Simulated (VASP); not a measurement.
A run of VASP 6.6.1:

File INCAR:

```
SYSTEM = CdAu
  PREC = Accurate
  ENCUT = 520
  EDIFF = 1E-8
  ISMEAR = -1
  SIGMA = 0.15
  LREAL = .FALSE.
  LASPH = .TRUE.
  NELM = 100
  ALGO = Fast
  ISIF = 2
  LWAVE = .FALSE.
  LCHARG = .FALSE.
  GGA = PE
  IBRION = 8
  NSW = 1
```

The input KPOINTS:

```
regular mesh
0
G
  12 12 12
  0 0 0
```

Contents of POSCAR:

```
CdAu
1.0
    3.3888373628      0.0000000000      0.0000000000
    0.0000000000      3.3888373628      0.0000000000
    0.0000000000      0.0000000000      3.3888373628
Cd Au
1 1
Direct
    0.5000000000      0.5000000000      0.5000000000
    0.0000000000      0.0000000000      0.0000000000
```

Potentials or basis: VASP PAW PBE potentials, release 64 (Cd, Au).

Launch:

```sh
$ cat potpaw_PBE.64/Cd/POTCAR potpaw_PBE.64/Au/POTCAR > POTCAR
$ mpirun -np 1 vasp_std > vasp.out
```

Hardware: 1 thread of Intel(R) Xeon(R) Platinum 8488C (Sapphire Rapids), with other jobs on the host.

**Question.** Estimate the wall time of this run.

**Answer.** Run time: 3 min on 1 thread of Intel(R) Xeon(R) Platinum 8488C (Sapphire Rapids) (shared host), peak memory 0.4 GiB. Counts: scf iterations 40, k points 84.
